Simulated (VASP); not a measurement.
# Cd4TeS3 (Pm) in VASP: single point with PBE

Aim: the single point of Cd4TeS3 with PBE.

Everything below comes from runs of VASP 6.6.1. Logs are shortened: lines on timing, memory, paths and dates and some standing lists are left out, and cuts for length are marked.

## 1. The cell of the first run

It takes space group Pm (No. 6, monoclinic). The conventional cell has a = 7.032 Å, b = 4.313 Å, c = 7.476 Å, α = 90.00°, β = 90.11°, γ = 90.00°. Within 3.4 Å of Cd (site symmetry m) lie 2 S at 2.54 to 2.56 Å and 2 Te at 2.79 Å. Within 3.4 Å of Cd (site symmetry m) lie 3 S at 2.58 Å and 1 Te at 2.81 Å. Cd (site symmetry m) has 4 S at 2.60 to 2.62 Å within 3.4 Å. Within 3.4 Å of Cd (site symmetry m) lie 3 S at 2.60 to 2.61 Å and 1 Te at 2.84 Å. Within 3.4 Å of S (site symmetry m) lie 4 Cd at 2.56 to 2.61 Å. Within 3.4 Å of S (site symmetry m) lie 4 Cd at 2.58 to 2.62 Å. Within 3.4 Å of S (site symmetry m) lie 4 Cd at 2.54 to 2.60 Å. Te (site symmetry m) has 4 Cd at 2.79 to 2.84 Å within 3.7 Å.

## 2. Single point, PBE

The input, INCAR:

```
PREC = Accurate
ENCUT = 520
EDIFF = 1E-6
ISMEAR = 0
SIGMA = 0.02
LREAL = F
LASPH = T
NELM = 100
ALGO = Normal
ISIF = 2
LWAVE = F
LCHARG = F
GGA = PE
NBANDS = 46
```

The input, KPOINTS:

```
Automatic mesh
0
Gamma
  6 4 4
```

The input, POSCAR:

```
Cd4TeS3
1.0
    2.1566515727      3.7354300982      0.0000000000
    0.0059925965     -0.0034598272      7.0320204403
    6.4745604156     -3.7380891988      0.0073482959
Cd S Te
4 3 1
Direct
    0.5000000000      0.5133575158      0.1436396709
    0.0000000000      0.5144832907      0.6885429966
    0.5000000000      0.0084927934      0.8325188181
    0.0000000000     -0.0337023764      0.3345012884
    0.5000000000      0.8767363651      0.1587404234
    0.0000000000      0.8809978110      0.6750234896
    0.5000000000      0.3779402680      0.8289965726
    0.0000000000      0.3696943323      0.3380367405
```

Potentials or basis: VASP PAW PBE potentials, release 64 (Cd, S, Te).

Run with:

```console
$ cat potpaw_PBE.64/Cd/POTCAR potpaw_PBE.64/S/POTCAR potpaw_PBE.64/Te/POTCAR > POTCAR
$ mpirun -np 1 vasp_std > vasp.out
```

OUTCAR:

```text
PREC = Accurate
   ENCUT = 520
   EDIFF = 1E-6
   ISMEAR = 0
   LREAL = F
   LASPH = T
   NELM = 100
   ISIF = 2
   GGA = PE

 ion  position               nearest neighbor table
   1  0.500  0.513  0.144-   7 2.54   5 2.56   8 2.79   8 2.79
   2  0.000  0.514  0.689-   6 2.58   7 2.58   7 2.58   8 2.81
   3  0.500  0.008  0.833-   7 2.60   5 2.61   6 2.62   6 2.62
   4  0.000  0.966  0.335-   5 2.60   5 2.60   6 2.61   8 2.84
   5  0.500  0.877  0.159-   1 2.56   4 2.60   4 2.60   3 2.61
   6  0.000  0.881  0.675-   2 2.58   4 2.61   3 2.62   3 2.62
   7  0.500  0.378  0.829-   1 2.54   2 2.58   2 2.58   3 2.60
   8  0.000  0.370  0.338-   1 2.79   1 2.79   2 2.81   4 2.84

  LATTYP: Found a simple monoclinic cell.
 ALAT       =     7.0320238448
 B/A-ratio  =     0.6133800511
 C/A-ratio  =     1.0631622096
 COS(beta)  =    -0.0019669136

  Lattice vectors:

 A1 = (   0.0059925965,  -0.0034598272,   7.0320204403)
 A2 = (   2.1566515727,   3.7354300982,   0.0000000000)
 A3 = (  -6.4745604156,   3.7380891988,  -0.0073482959)

Analysis of symmetry for initial positions (statically):
=====================================================================
 Subroutine PRICEL returns:
 Original cell was already a primitive cell.

 Routine SETGRP: Setting up the symmetry group for a
 simple monoclinic supercell.

 Subroutine GETGRP returns: Found  2 space group operations
 (whereof  2 operations were pure point group operations)
 out of a pool of  4 trial point group operations.

The static configuration has the point symmetry C_1h.

Analysis of symmetry for dynamics (positions and initial velocities):
=====================================================================
 Subroutine PRICEL returns:
 Original cell was already a primitive cell.

 Routine SETGRP: Setting up the symmetry group for a
 simple monoclinic supercell.

 Subroutine GETGRP returns: Found  2 space group operations
 (whereof  2 operations were pure point group operations)
 out of a pool of  4 trial point group operations.

The dynamic configuration has the point symmetry C_1h.

 Subroutine INISYM returns: Found  2 space group operations
 (whereof  2 operations are pure point group operations),
 and found     1 'primitive' translations

----------------------------------------------------------------------------------------

                                     Primitive cell

  volume of cell :     226.7615

  direct lattice vectors                    reciprocal lattice vectors
     2.156651573  3.735430098  0.000000000     0.115920440  0.200780092 -0.000000000
     0.005992596 -0.003459827  7.032020440    -0.000121048  0.000069887  0.142206778
     6.474560416 -3.738089199  0.007348296     0.115838092 -0.066879154 -0.000131621

  length of vectors
     4.313303145  7.032023845  7.476182009     0.231840881  0.142206846  0.133758372

  position of ions in fractional coordinates (direct lattice)
     0.500000000  0.513357516  0.143639671
     1.000000000  0.514483291  0.688542997
     0.500000000  0.008492793  0.832518818
     1.000000000  0.966297624  0.334501288
     0.500000000  0.876736365  0.158740423
     1.000000000  0.880997811  0.675023490
     0.500000000  0.377940268  0.828996573
     1.000000000  0.369694332  0.338036741

  ion indices of the primitive-cell ions
   primitive index   ion index
                 1           1
                 2           2
                 3           3
                 4           4
                 5           5
                 6           6
                 7           7
                 8           8

----------------------------------------------------------------------------------------

 KPOINTS: Automatic mesh

Automatic generation of k-mesh.
 Grid dimensions read from file:
 generate k-points for:    6    4    4

 Generating k-lattice:

  Cartesian coordinates                     Fractional coordinates (reciprocal lattice)
     0.019320073  0.033463349 -0.000000000     0.166666667 -0.000000000 -0.000000000
    -0.000030262  0.000017472  0.035551694    -0.000000000  0.250000000  0.000000000
     0.028959523 -0.016719788 -0.000032905     0.000000000  0.000000000  0.250000000

  Length of vectors
     0.038640147  0.035551712  0.033439593

  Shift w.r.t. Gamma in fractional coordinates (k-lattice)
     0.000000000  0.000000000  0.000000000

 Subroutine IBZKPT returns following result:
 ===========================================

 Found     40 irreducible k-points:

 Following reciprocal coordinates:
            Coordinates               Weight
  0.000000  0.000000  0.000000      1.000000
  0.166667  0.000000  0.000000      2.000000
  0.333333  0.000000  0.000000      2.000000
  0.500000  0.000000 -0.000000      1.000000
 -0.000000  0.250000 -0.000000      2.000000
  0.166667  0.250000 -0.000000      4.000000
[... 16 lines left out ...]
  0.333333  0.500000  0.250000      4.000000
  0.500000  0.500000  0.250000      2.000000
 [... further k-points ...]
   k-points           NKPTS =     40   k-points in BZ     NKDIM =     40   number of bands    NBANDS=     46
   number of dos      NEDOS =    301   number of ions     NIONS =      8
   total plane-waves  NPLWV =  96768
   dimension x,y,z NGX =    32 NGY =   54 NGZ =   56
   dimension x,y,z NGXF=    64 NGYF=  108 NGZF=  112
   ions per type =               4   3   1
   NGX,Y,Z   is equivalent  to a cutoff of  12.33, 12.77, 12.45 a.u.
   NGXF,Y,Z  is equivalent  to a cutoff of  24.67, 25.53, 24.91 a.u.
 SYSTEM =  unknown system
   PREC   = accura    normal or accurate (medium, high low for compatibility)
   ISTART =      0    job   : 0-new  1-cont  2-samecut
   ICHARG =      2    charge: 1-file 2-atom 10-const
   ISPIN  =      1    spin polarized calculation?
   LNONCOLLINEAR =      F non collinear calculations
   LSORBIT =      F    spin-orbit coupling
   LASPH  =      T    aspherical Exc in radial PAW
   ENCUT  =  520.0 eV  38.22 Ry    6.18 a.u.   8.02 13.07 13.90*2*pi/ulx,y,z
   NELM   =    100;   NELMIN=  2; NELMDL= -5     # of ELM steps
   EDIFF  = 0.1E-05   stopping-criterion for ELM
   LREAL  =      F    real-space projection
   EDIFFG = 0.1E-04   stopping-criterion for IOM
   NSW    =      0    number of steps for IOM
   IBRION =     -1    ionic relax: 0-MD 1-quasi-New 2-CG
   NFREE  =      0    steps in history (QN), initial steepest desc. (CG)
   ISIF   =      2    stress and relaxation
   ISYM   =      2    0-nonsym 1-usesym 2-fastsym
   POTIM  = 0.5000    time-step for ionic-motion
   TEBEG  =    0.0;   TEEND  =   0.0 temperature during run
   PSTRESS=    0.0 pullay stress
   NELECT =      72.0000    total number of electrons
   NUPDOWN=      -1.0000    fix difference up-down
   EMIN   =  10.00;   EMAX   =-10.00  energy-range for DOS
   EFERMI =   0.00;   METHOD = LEGACY
   ISMEAR =     0;   SIGMA  =   0.02  broadening in eV -4-tet -1-fermi 0-gaus
   EFERMI_NEDOS =   21; number of points for ismear=-14 and -15
   IALGO  =     38    algorithm
   IMIX   =      4    mixing-type and parameters
     AMIX     =   0.40;   BMIX     =  1.00
     AMIX_MAG =   1.60;   BMIX_MAG =  1.00
  volume/ion in A,a.u.               =      28.35       191.28
  Fermi-wavevector in a.u.,A,eV,Ry     =   1.116853  2.110545 16.971361  1.247360
  Thomas-Fermi vector in A             =   2.253470
   LORBIT       =      0    0 simple, 1 ext, 2 COOP (PROOUT), +10 PAW based schemes
   GGA     = PE    functional components
   LHFCALC =     F    Hartree Fock is set to
   AEXX    =    0.0000 exact exchange contribution
   IVDW    =     0    specifies the selected vdW correction
   LEPSILON=     F    determine dielectric tensor
   LRPA    =     F    only Hartree local field effects (RPA)
 non-spin polarized calculation
 Gauss-broadening in eV      SIGMA  =   0.02
  energy-cutoff  :      520.00
  volume of cell :      226.76
 maximum number of plane-waves:      6144
   NGX = 17   NGY = 27   NGZ = 27

 number of electron      71.9999986 magnetization

 Free energy of the ion-electron system (eV)
  ---------------------------------------------------
  ext. energy  EPLUGINS =         0.00000000
  ---------------------------------------------------
  free energy    TOTEN  =       -23.01642564 eV

  energy without entropy =      -23.01642564  energy(sigma->0) =      -23.01642564

 E-fermi :   1.8410     XC(G=0):  -8.7784

 val. band max:        1.7381691129   @ k =   0.0000   0.0000   0.0000
 cond. band min:       2.0688163754   @ k =   0.0000   0.0000   0.0000
 fundamental gap:      0.3306472626
 Fermi energy:         1.8409808217

 k-point     1 :       0.0000    0.0000    0.0000
  band No.  band energies     occupation
      1     -10.8711      2.00000
      2     -10.6079      2.00000
      3     -10.5308      2.00000
      4      -8.9577      2.00000
      5      -6.5043      2.00000
      6      -6.5042      2.00000
[... 38 lines left out ...]
     45       7.5080      0.00000
     46       7.7214      0.00000

 k-point     2 :       0.1667    0.0000    0.0000
  band No.  band energies     occupation
      1     -10.8203      2.00000
      2     -10.5821      2.00000
      3     -10.5242      2.00000
      4      -8.9180      2.00000
      5      -6.4824      2.00000
      6      -6.4782      2.00000
[... 38 lines left out ...]
     45       7.6575      0.00000
     46       7.7500      0.00000

 k-point     3 :       0.3333    0.0000    0.0000
  band No.  band energies     occupation
      1     -10.7043      2.00000
      2     -10.5340      2.00000
      3     -10.5206      2.00000
      4      -8.8370      2.00000
      5      -6.4472      2.00000
      6      -6.4357      2.00000
[... 38 lines left out ...]
     45       7.8944      0.00000
     46       8.1223      0.00000

 k-point     4 :       0.5000    0.0000   -0.0000
  band No.  band energies     occupation
      1     -10.6214      2.00000
      2     -10.5507      2.00000
      3     -10.5023      2.00000
      4      -8.7957      2.00000
      5      -6.4357      2.00000
      6      -6.4273      2.00000
[... 920 lines left out ...]
     45       7.5109      0.00000
     46       7.6167      0.00000

 k-point    23 :       0.3333    0.5000    0.2500
  band No.  band energies     occupation
      1     -10.6097      2.00000
      2     -10.5962      2.00000
      3     -10.5296      2.00000
      4      -8.8180      2.00000
      5      -6.4259      2.00000
      6      -6.4042      2.00000
[... 38 lines left out ...]
     45       7.4053      0.00000
     46       7.7584      0.00000

 k-point    24 :       0.5000    0.5000    0.2500
  band No.  band energies     occupation
      1     -10.5711      2.00000
      2     -10.5416      2.00000
      3     -10.5401      2.00000
      4      -8.7732      2.00000
      5      -6.4106      2.00000
      6      -6.4095      2.00000
[... 38 lines left out ...]
     45       7.7438      0.00000
     46       7.8293      0.00000

 [... further k-points ...]

------------------------ aborting loop because EDIFF is reached ----------------------------------------

  FORCE on cell =-STRESS in cart. coord.  units (eV):
  Direction    XX          YY          ZZ          XY          YZ          ZX
  --------------------------------------------------------------------------------------
  -------------------------------------------------------------------------------------
  Total        0.3204415      0.3214615      0.3628468      0.0008834     -0.0025517      0.0044197
  in kB        2.2640706      2.2712779      2.5636846      0.0062417     -0.0180291      0.0312273
  external PRESSURE =       2.3663443 kB  Pullay stress =       0.0000000 kB

 VOLUME and BASIS-vectors are now :
 -----------------------------------------------------------------------------
  energy-cutoff  :      520.00
  volume of cell :      226.76
      direct lattice vectors                 reciprocal lattice vectors
     2.156651573  3.735430098  0.000000000     0.115920440  0.200780092 -0.000000000
     0.005992596 -0.003459827  7.032020440    -0.000121048  0.000069887  0.142206778
     6.474560416 -3.738089199  0.007348296     0.115838092 -0.066879154 -0.000131621

 POSITION                                       TOTAL-FORCE (eV/Angst)
 -----------------------------------------------------------------------------------
      2.01141      1.32900      3.61100         0.011319     -0.006535     -0.010437
      4.46110     -2.57562      3.62292        -0.007644      0.004413     -0.003983
      6.46857     -1.24434      0.06584        -0.001585      0.000915      0.002732
      2.17154     -1.25374      6.79748         0.002799     -0.001616      0.005731
      2.11135      1.27130      6.16639         0.001423     -0.000821      0.012429
      4.37576     -2.52635      6.20015        -0.000269      0.000155      0.006803
      6.44798     -1.23246      2.66378        -0.008273      0.004776     -0.011506
      2.19085     -1.26489      2.60218         0.002229     -0.001287     -0.001769
 -----------------------------------------------------------------------------------
    total drift:                                0.000052     -0.000030     -0.000916

  FREE ENERGIE OF THE ION-ELECTRON SYSTEM (eV)
  ---------------------------------------------------
  free  energy   TOTEN  =       -23.0164256393 eV

  energy  without entropy=      -23.0164256393  energy(sigma->0) =      -23.01642564
```

Run time: 2.8 min. Hardware: 1 thread of Intel Xeon 6975P-C (Granite Rapids), shared host; peak memory 0.52 GiB.

Results:

```
Free energy            : -23.0164 eV
Pressure               : 0.2 GPa
Largest force          : 0.017 eV/Å
Band gap on the k mesh : 0.33 eV, direct
```

Forces in eV/Å, atoms in the order of the input:
```
Cd   0.011 -0.007 -0.010
Cd  -0.008  0.004 -0.004
Cd  -0.002  0.001  0.003
Cd   0.003 -0.002  0.006
S    0.001 -0.001  0.012
S    0.000  0.000  0.007
S   -0.008  0.005 -0.012
Te   0.002 -0.001 -0.002
```

Caveat: spin-orbit coupling is left out, which moves the levels of the heavy elements.
